None of the six levels run here with fine settings gives copper's lattice constant to within 0.5 %. PBE misses the uncorrected measurement by 0.6 %, and the only hit belongs to a deliberately crude run, where it is an accident of the settings.

The measurements come from "Synchrotron X-ray powder diffraction under high pressures up to 33 MPa for mechanoresponsive materials" (2023, doi:10.1107/S160057752300108X), in which copper powder in acetone served to validate a pressure cell.

| quantity, as the paper describes it | measured | unit | conditions | method | source |
| --- | --- | --- | --- | --- | --- |
| a extrapolated to zero pressure from linear fit | 3.613375 ± 0.000017 | Å | ambient pressure | synchrotron powder XRD, Rietveld | this paper |
| bulk modulus: from linear fit of volume against pressure, 5 to 33 MPa | 139 ± 13 | GPa | – | synchrotron powder XRD under pressure | this paper |

The lattice constant is the zero-pressure intercept of a straight line and agrees with the 3.6133 Å that the paper cites. Wavelength calibration adds about 7 × 10⁻⁵ Å, more than the fit error but negligible here. The bulk modulus has a 9 % error because the pressure range is so short; the paper cites 140 GPa from earlier work. It also cautions that a value from the MPa range need not match one from GPa data, but concludes that 140 GPa describes copper well here. With the pressure derivatives computed at the fine settings, all near 5 (the crude run gives 3.15), the modulus changes by only about 0.2 GPa over 33 MPa.

The target is a mean miss of 0.5 % or less on the main quantities. Here that means the lattice constant alone, since the bulk modulus is not known well enough. Finer agreement would mean little: zero-point motion and room temperature, assumed for the measurement, lengthen a lattice by roughly 0.1 to 0.5 %, and the computed nuclei are static. The crude first rung may not end the climb, even if it meets the target.

All levels were run with VASP 6.6.1, without spin–orbit coupling, which should matter little for copper's cell.

| quantity | level | computed | measured | computed − measured | CPU time in min (processor) |
| --- | --- | --- | --- | --- | --- |
| lattice constant a (Å) | PBE, coarse k mesh, 300 eV | 3.612 | 3.613375 ± 0.000017 | −0.002 (0.0 %) | – |
|  | LDA | 3.525 |  | −0.089 (−2.5 %) | – |
|  | PBE | 3.636 |  | +0.022 (+0.6 %) | – |
|  | PBEsol | 3.570 |  | −0.044 (−1.2 %) | – |
|  | RPBE | 3.680 |  | +0.067 (+1.9 %) | – |
|  | PBE+D3(BJ) | 3.569 |  | −0.044 (−1.2 %) | – |
|  | r2SCAN | 3.582 |  | −0.031 (−0.9 %) | – |
| bulk modulus (GPa) | PBE, coarse k mesh, 300 eV (equation of state) | 148.2 | 139 ± 13 | +9.2 (+6.6 %) | 0.25 (Xeon 8488C) |
|  | LDA (equation of state) | 182.9 |  | +43.9 (+31.5 %) | 3 (Xeon 8259CL) |
|  | PBE (equation of state) | 137.4 |  | −1.6 (−1.2 %) | 0.96 (Xeon 6975P) |
|  | PBE+D3(BJ) (equation of state) | 162.2 |  | +23.2 (+16.7 %) | 1 (Xeon 6975P) |
|  | PBE (elastic tensor) | 137.9 |  | −1.1 (−0.8 %) | 57 (Xeon 8488C) |
|  | PBEsol (equation of state) | 163.1 |  | +24.1 (+17.3 %) | 1 (Xeon 6975P) |
|  | PBEsol (elastic tensor) | 164.4 |  | +25.4 (+18.3 %) | 110 (EPYC 7R13) |
|  | r2SCAN (equation of state) | 158.4 |  | +19.4 (+14.0 %) | 11 (Xeon 8259CL) |

**PBE, coarse k mesh, 300 eV.** This rung only shows whether the setup works. It gives 3.612 Å, inside the target. Here is one of the seven volumes behind its bulk modulus.

Input:

```
=== INCAR ===
PREC = Accurate ; ENCUT = 300
EDIFF = 1E-7 ; ISMEAR = 1
SIGMA = 0.1 ; LREAL = F
LASPH = T ; NELM = 80
ALGO = Normal ; ISIF = 2
LWAVE = F ; LCHARG = F
GGA = PE ; IBRION = 2
NSW = 40 ; EDIFFG = -0.01
=== KPOINTS ===
regular mesh
0
Gamma
  9 9 9
=== POSCAR ===
Cu
1.0
    0.0000000000      1.8412520328      1.8412520328
    1.8412520328      0.0000000000      1.8412520328
    1.8412520328      1.8412520328      0.0000000000
  Cu
     1
Direct
     0.0000000000000000    0.0000000000000000    0.0000000000000000
=== PAW datasets ===
Cu (PBE set)
[the cell comes from an earlier relaxation]
```

Launched with:

```
mpirun -np 1 vasp_std > vasp.out
```

Output ([...] marks what is left out):

```
--- OSZICAR ---
N       E                     dE             d eps       ncg     rms          rms(c)
[...]
DAV:  11    -0.373432514344E+01    0.56961E-06   -0.39339E-07   724   0.732E-03    0.594E-04
DAV:  12    -0.373432512569E+01    0.17750E-07   -0.42120E-08   441   0.388E-03
   1 F= -.37343251E+01 E0= -.37342890E+01  d E =-.373433E+01
--- OUTCAR ---
The static configuration has the point symmetry O_h .
 Subroutine INISYM returns: Found 48 space group operations
 Found     35 irreducible k-points:
   k-points           NKPTS =     35   k-points in BZ     NKDIM =     35   number of bands    NBANDS=      9
[...]
  in kB      -76.2756743    -76.2756743    -76.2756743     -0.0000000      0.0000000      0.0000000
  external PRESSURE =     -76.2756743 kB  Pullay stress =       0.0000000 kB
[...]
 VOLUME and BASIS-vectors are now :
  energy-cutoff  :      300.00
  volume of cell :       12.48
      direct lattice vectors                 reciprocal lattice vectors
     0.000000000  1.841252033  1.841252033    -0.271554351  0.271554351  0.271554351
     1.841252033  0.000000000  1.841252033     0.271554351 -0.271554351  0.271554351
     1.841252033  1.841252033  0.000000000     0.271554351  0.271554351 -0.271554351
[...]
 POSITION                                       TOTAL-FORCE (eV/Angst)
      0.00000      0.00000      0.00000         0.000000      0.000000      0.000000
[...]
  FREE ENERGIE OF THE ION-ELECTRON SYSTEM (eV)
  free  energy   TOTEN  =        -3.7343251257 eV
  energy  without entropy=       -3.7342168841  energy(sigma->0) =       -3.73428905
[...]
 reached required accuracy - stopping structural energy minimisation
[...]
```

It took 2.7 s of wall time (2 s of CPU time) on 1 MPI rank of Intel Xeon Platinum 8488C (Sapphire Rapids), shared host; peak memory 0.11 GiB.

`ENCUT = 300` and the 9 × 9 × 9 mesh are the crude settings. The negative `external PRESSURE` belongs to a deliberately stretched cell, and `energy(sigma->0)` enters the fit. The remaining rungs relax the cell at 600 eV with an 18 × 18 × 18 mesh.

**LDA.** The simplest functional is expected to overbind, and it does: the cell is 2.5 % short. A gradient correction should lengthen it.

**PBE.** It does, but too far: +0.6 %, just outside the target. Only mesh and cutoff separate this from the first rung, so the crude hit was a numerical error of about 0.02 Å cancelling PBE's own. The crude runs show this themselves: the relaxation followed the computed stress to 11.78 Å³, but among the seven fixed volumes the energy is lowest at 12.01 Å³, the volume of the fine PBE cell. That points to a stress distorted by the incomplete basis, and it means that the crude bulk modulus belongs to the larger cell. The bulk modulus falls well within the measured error, by the volume fit and by the elastic tensor alike, although the latter used a denser 32 × 32 × 32 mesh and a wider smearing. PBEsol, built for solids, should shorten the cell.

**PBEsol.** It overshoots to −1.2 %. RPBE, which binds more weakly, tests the other direction.

**RPBE.** At +1.9 % it is no cure. Adding dispersion to PBE should instead trim that functional's smaller excess.

**PBE+D3(BJ).** The added attraction removes three times the excess and ends at −1.2 %. Pairwise dispersion ignores screening by the conduction electrons, a plausible reason for the overshoot. r2SCAN, which also uses the kinetic-energy density, might balance the two errors.

**r2SCAN.** Its final relaxation follows.

Input:

```
=== INCAR ===
PREC = Accurate
ENCUT = 600
EDIFF = 1E-7
ISMEAR = 1
SIGMA = 0.1
LREAL = False
LASPH = True
NELM = 80
ALGO = Normal
ISIF = 3
LWAVE = False
LCHARG = False
METAGGA = R2SCAN
LMIXTAU = True
IBRION = 2
NSW = 90
EDIFFG = -0.005
=== KPOINTS ===
regular mesh
0
Gamma
  18 18 18
=== POSCAR ===
Cu
1.0
    0.0000000000      1.7914283004      1.7914283004
    1.7914283004     -0.0000000000      1.7914283004
    1.7914283004      1.7914283004     -0.0000000000
  Cu
     1
Direct
     0.0000000000000000    0.0000000000000000    0.0000000000000000
=== PAW datasets ===
Cu (PBE set)
[the cell comes from an earlier relaxation]
```

Command:

```
mpirun -np 1 vasp_std > vasp.out
```

Output ([...] marks what is left out):

```
--- OSZICAR ---
   1 F= -.10827028E+02 E0= -.10826994E+02  d E =-.108270E+02
   2 F= -.10827018E+02 E0= -.10826985E+02  d E =0.956209E-05
   3 F= -.10827026E+02 E0= -.10826993E+02  d E =0.150304E-05
--- OUTCAR ---
The static configuration has the point symmetry O_h .
 Subroutine INISYM returns: Found 48 space group operations
 Found    195 irreducible k-points:
   k-points           NKPTS =    195   k-points in BZ     NKDIM =    195   number of bands    NBANDS=      9
[...]
  in kB        0.2528246      0.2528246      0.2528246      0.0000000      0.0000000      0.0000000
  external PRESSURE =       0.2528246 kB  Pullay stress =       0.0000000 kB
[...]
 VOLUME and BASIS-vectors are now :
  energy-cutoff  :      600.00
  volume of cell :       11.49
      direct lattice vectors                 reciprocal lattice vectors
    -0.000000000  1.791025395  1.791025395    -0.279169688  0.279169688  0.279169688
     1.791025395  0.000000000  1.791025395     0.279169688 -0.279169688  0.279169688
     1.791025395  1.791025395 -0.000000000     0.279169688  0.279169688 -0.279169688
[...]
 POSITION                                       TOTAL-FORCE (eV/Angst)
      0.00000      0.00000     -0.00000        -0.000000     -0.000000     -0.000000
[...]
  FREE ENERGIE OF THE ION-ELECTRON SYSTEM (eV)
  free  energy   TOTEN  =       -10.8270263304 eV
  energy  without entropy=      -10.8269252210  energy(sigma->0) =      -10.82699263
[...]
 reached required accuracy - stopping structural energy minimisation
[...]
```

The run used 2.9 min of wall time (2.9 min of CPU time) on 1 MPI rank of Intel Xeon Platinum 8259CL at 2.50GHz (Skylake/Cascade Lake), shared host; peak memory 0.15 GiB.

`ISIF = 3` frees the cell; twice the printed 1.791025 gives 3.582 Å, or −0.9 %. The remaining 0.25 kB is far too small to matter. The next run holds this cell fixed as the middle point of the volume fit.

The input, as changes against the previous one (- removed, + added):

```diff
-INCAR: EDIFFG = -0.005
+INCAR: EDIFFG = -0.01
-INCAR: ISIF = 3
+INCAR: ISIF = 2
-INCAR: NSW = 90
+INCAR: NSW = 40
-POSCAR: 0.00000 1.79143 1.79143
-POSCAR: 1.79143 -0.00000 1.79143
-POSCAR: 1.79143 1.79143 -0.00000
+POSCAR: -0.00000 1.79103 1.79103
+POSCAR: 1.79103 0.00000 1.79103
+POSCAR: 1.79103 1.79103 -0.00000
```

Run as:

```
mpirun -np 1 vasp_std > vasp.out
```

Output ([...] marks what is left out):

```
--- OSZICAR ---
N       E                     dE             d eps       ncg     rms          rms(c)
[...]
DAV:  14    -0.108270214824E+02   -0.43263E-05   -0.31997E-06  3636   0.263E-02    0.163E-03
DAV:  15    -0.108270215316E+02   -0.49193E-07   -0.96064E-07  3918   0.223E-02
   1 F= -.10827022E+02 E0= -.10826988E+02  d E =-.108270E+02
--- OUTCAR ---
The static configuration has the point symmetry O_h .
 Subroutine INISYM returns: Found 48 space group operations
 Found    195 irreducible k-points:
   k-points           NKPTS =    195   k-points in BZ     NKDIM =    195   number of bands    NBANDS=      9
[...]
  in kB       -0.2928995     -0.2928995     -0.2928995     -0.0000000     -0.0000000      0.0000000
  external PRESSURE =      -0.2928995 kB  Pullay stress =       0.0000000 kB
[...]
 VOLUME and BASIS-vectors are now :
  energy-cutoff  :      600.00
  volume of cell :       11.49
      direct lattice vectors                 reciprocal lattice vectors
     0.000000000  1.791025395  1.791025395    -0.279169688  0.279169688  0.279169688
     1.791025395  0.000000000  1.791025395     0.279169688 -0.279169688  0.279169688
     1.791025395  1.791025395  0.000000000     0.279169688  0.279169688 -0.279169688
[...]
 POSITION                                       TOTAL-FORCE (eV/Angst)
      0.00000      0.00000      0.00000        -0.000000      0.000000      0.000000
[...]
  FREE ENERGIE OF THE ION-ELECTRON SYSTEM (eV)
  free  energy   TOTEN  =       -10.8270215316 eV
  energy  without entropy=      -10.8269203757  energy(sigma->0) =      -10.82698781
[...]
 reached required accuracy - stopping structural energy minimisation
[...]
[table of the fit, gathered from the runs at each volume]
  V (A^3/cell)   E(sigma->0) (eV)   P (GPa)
      10.8010       -10.802897     11.56
      11.0308       -10.816548      7.23
      11.2606       -10.824354      3.40
      11.4904       -10.826988     -0.03
      11.7202       -10.825053     -3.02
      11.9500       -10.819062     -5.62
      12.1798       -10.809490     -7.97
```

Time: 84 s of wall time (84 s of CPU time) on 1 MPI rank of Intel Xeon Platinum 8259CL at 2.50GHz (Skylake/Cascade Lake), shared host; peak memory 0.15 GiB.

The whole fit took 11 min of CPU time, against 3 min for LDA on the same processor type.

The climb ends without success. AM05 and the elastic constants with LDA and r2SCAN did not finish in time. Allowing for thermal and zero-point lengthening makes PBE's error larger and those of r2SCAN, PBEsol and PBE+D3(BJ) smaller. r2SCAN overtakes PBE once the lengthening exceeds a little over 0.1 %, and the other two draw level with PBE at about 0.3 %. Copper expands readily and probably lies near the upper end of the rough range given above, so PBE's lead in the table should not be trusted: there r2SCAN would be nearest and inside the target, and PBEsol and PBE+D3(BJ) would also be ahead of PBE. LDA and RPBE stay about 2 % out. For the bulk modulus, room-temperature softening of perhaps 5 to 10 % leaves only LDA clearly outside the error, and it moves PBE from the middle of the error range to near its lower edge; no bulk modulus was computed with RPBE.

The difference in stiffness follows the cell. Relative to the measured volume, LDA lies at −7.2 %, PBEsol and PBE+D3(BJ) at −3.6 %, r2SCAN at −2.6 % and PBE at +1.9 %, and the bulk moduli fall in nearly that order. The pressures listed under the r2SCAN fit give roughly 140 GPa near the measured volume, against 158.4 GPa at its own minimum. Carried there with their own pressure derivatives, PBE rises to about 150 GPa, PBEsol and PBE+D3(BJ) fall to somewhat below 140, all within the measured error, and LDA falls to roughly its lower edge. The spread between the levels is then about halved and their order nearly reversed. By this estimate the effect of the cell is larger than the difference itself, and at equal volume the levels with the shorter cells are the softer ones. Squeezing copper by 1 % in length stiffens it by roughly 15 %, so a small error in the bond becomes a large one in the modulus.

1 further measured value of the paper is not compared: no like quantity was computed, the conditions lie outside the computed range, the units could not be converted, or the value follows from others.
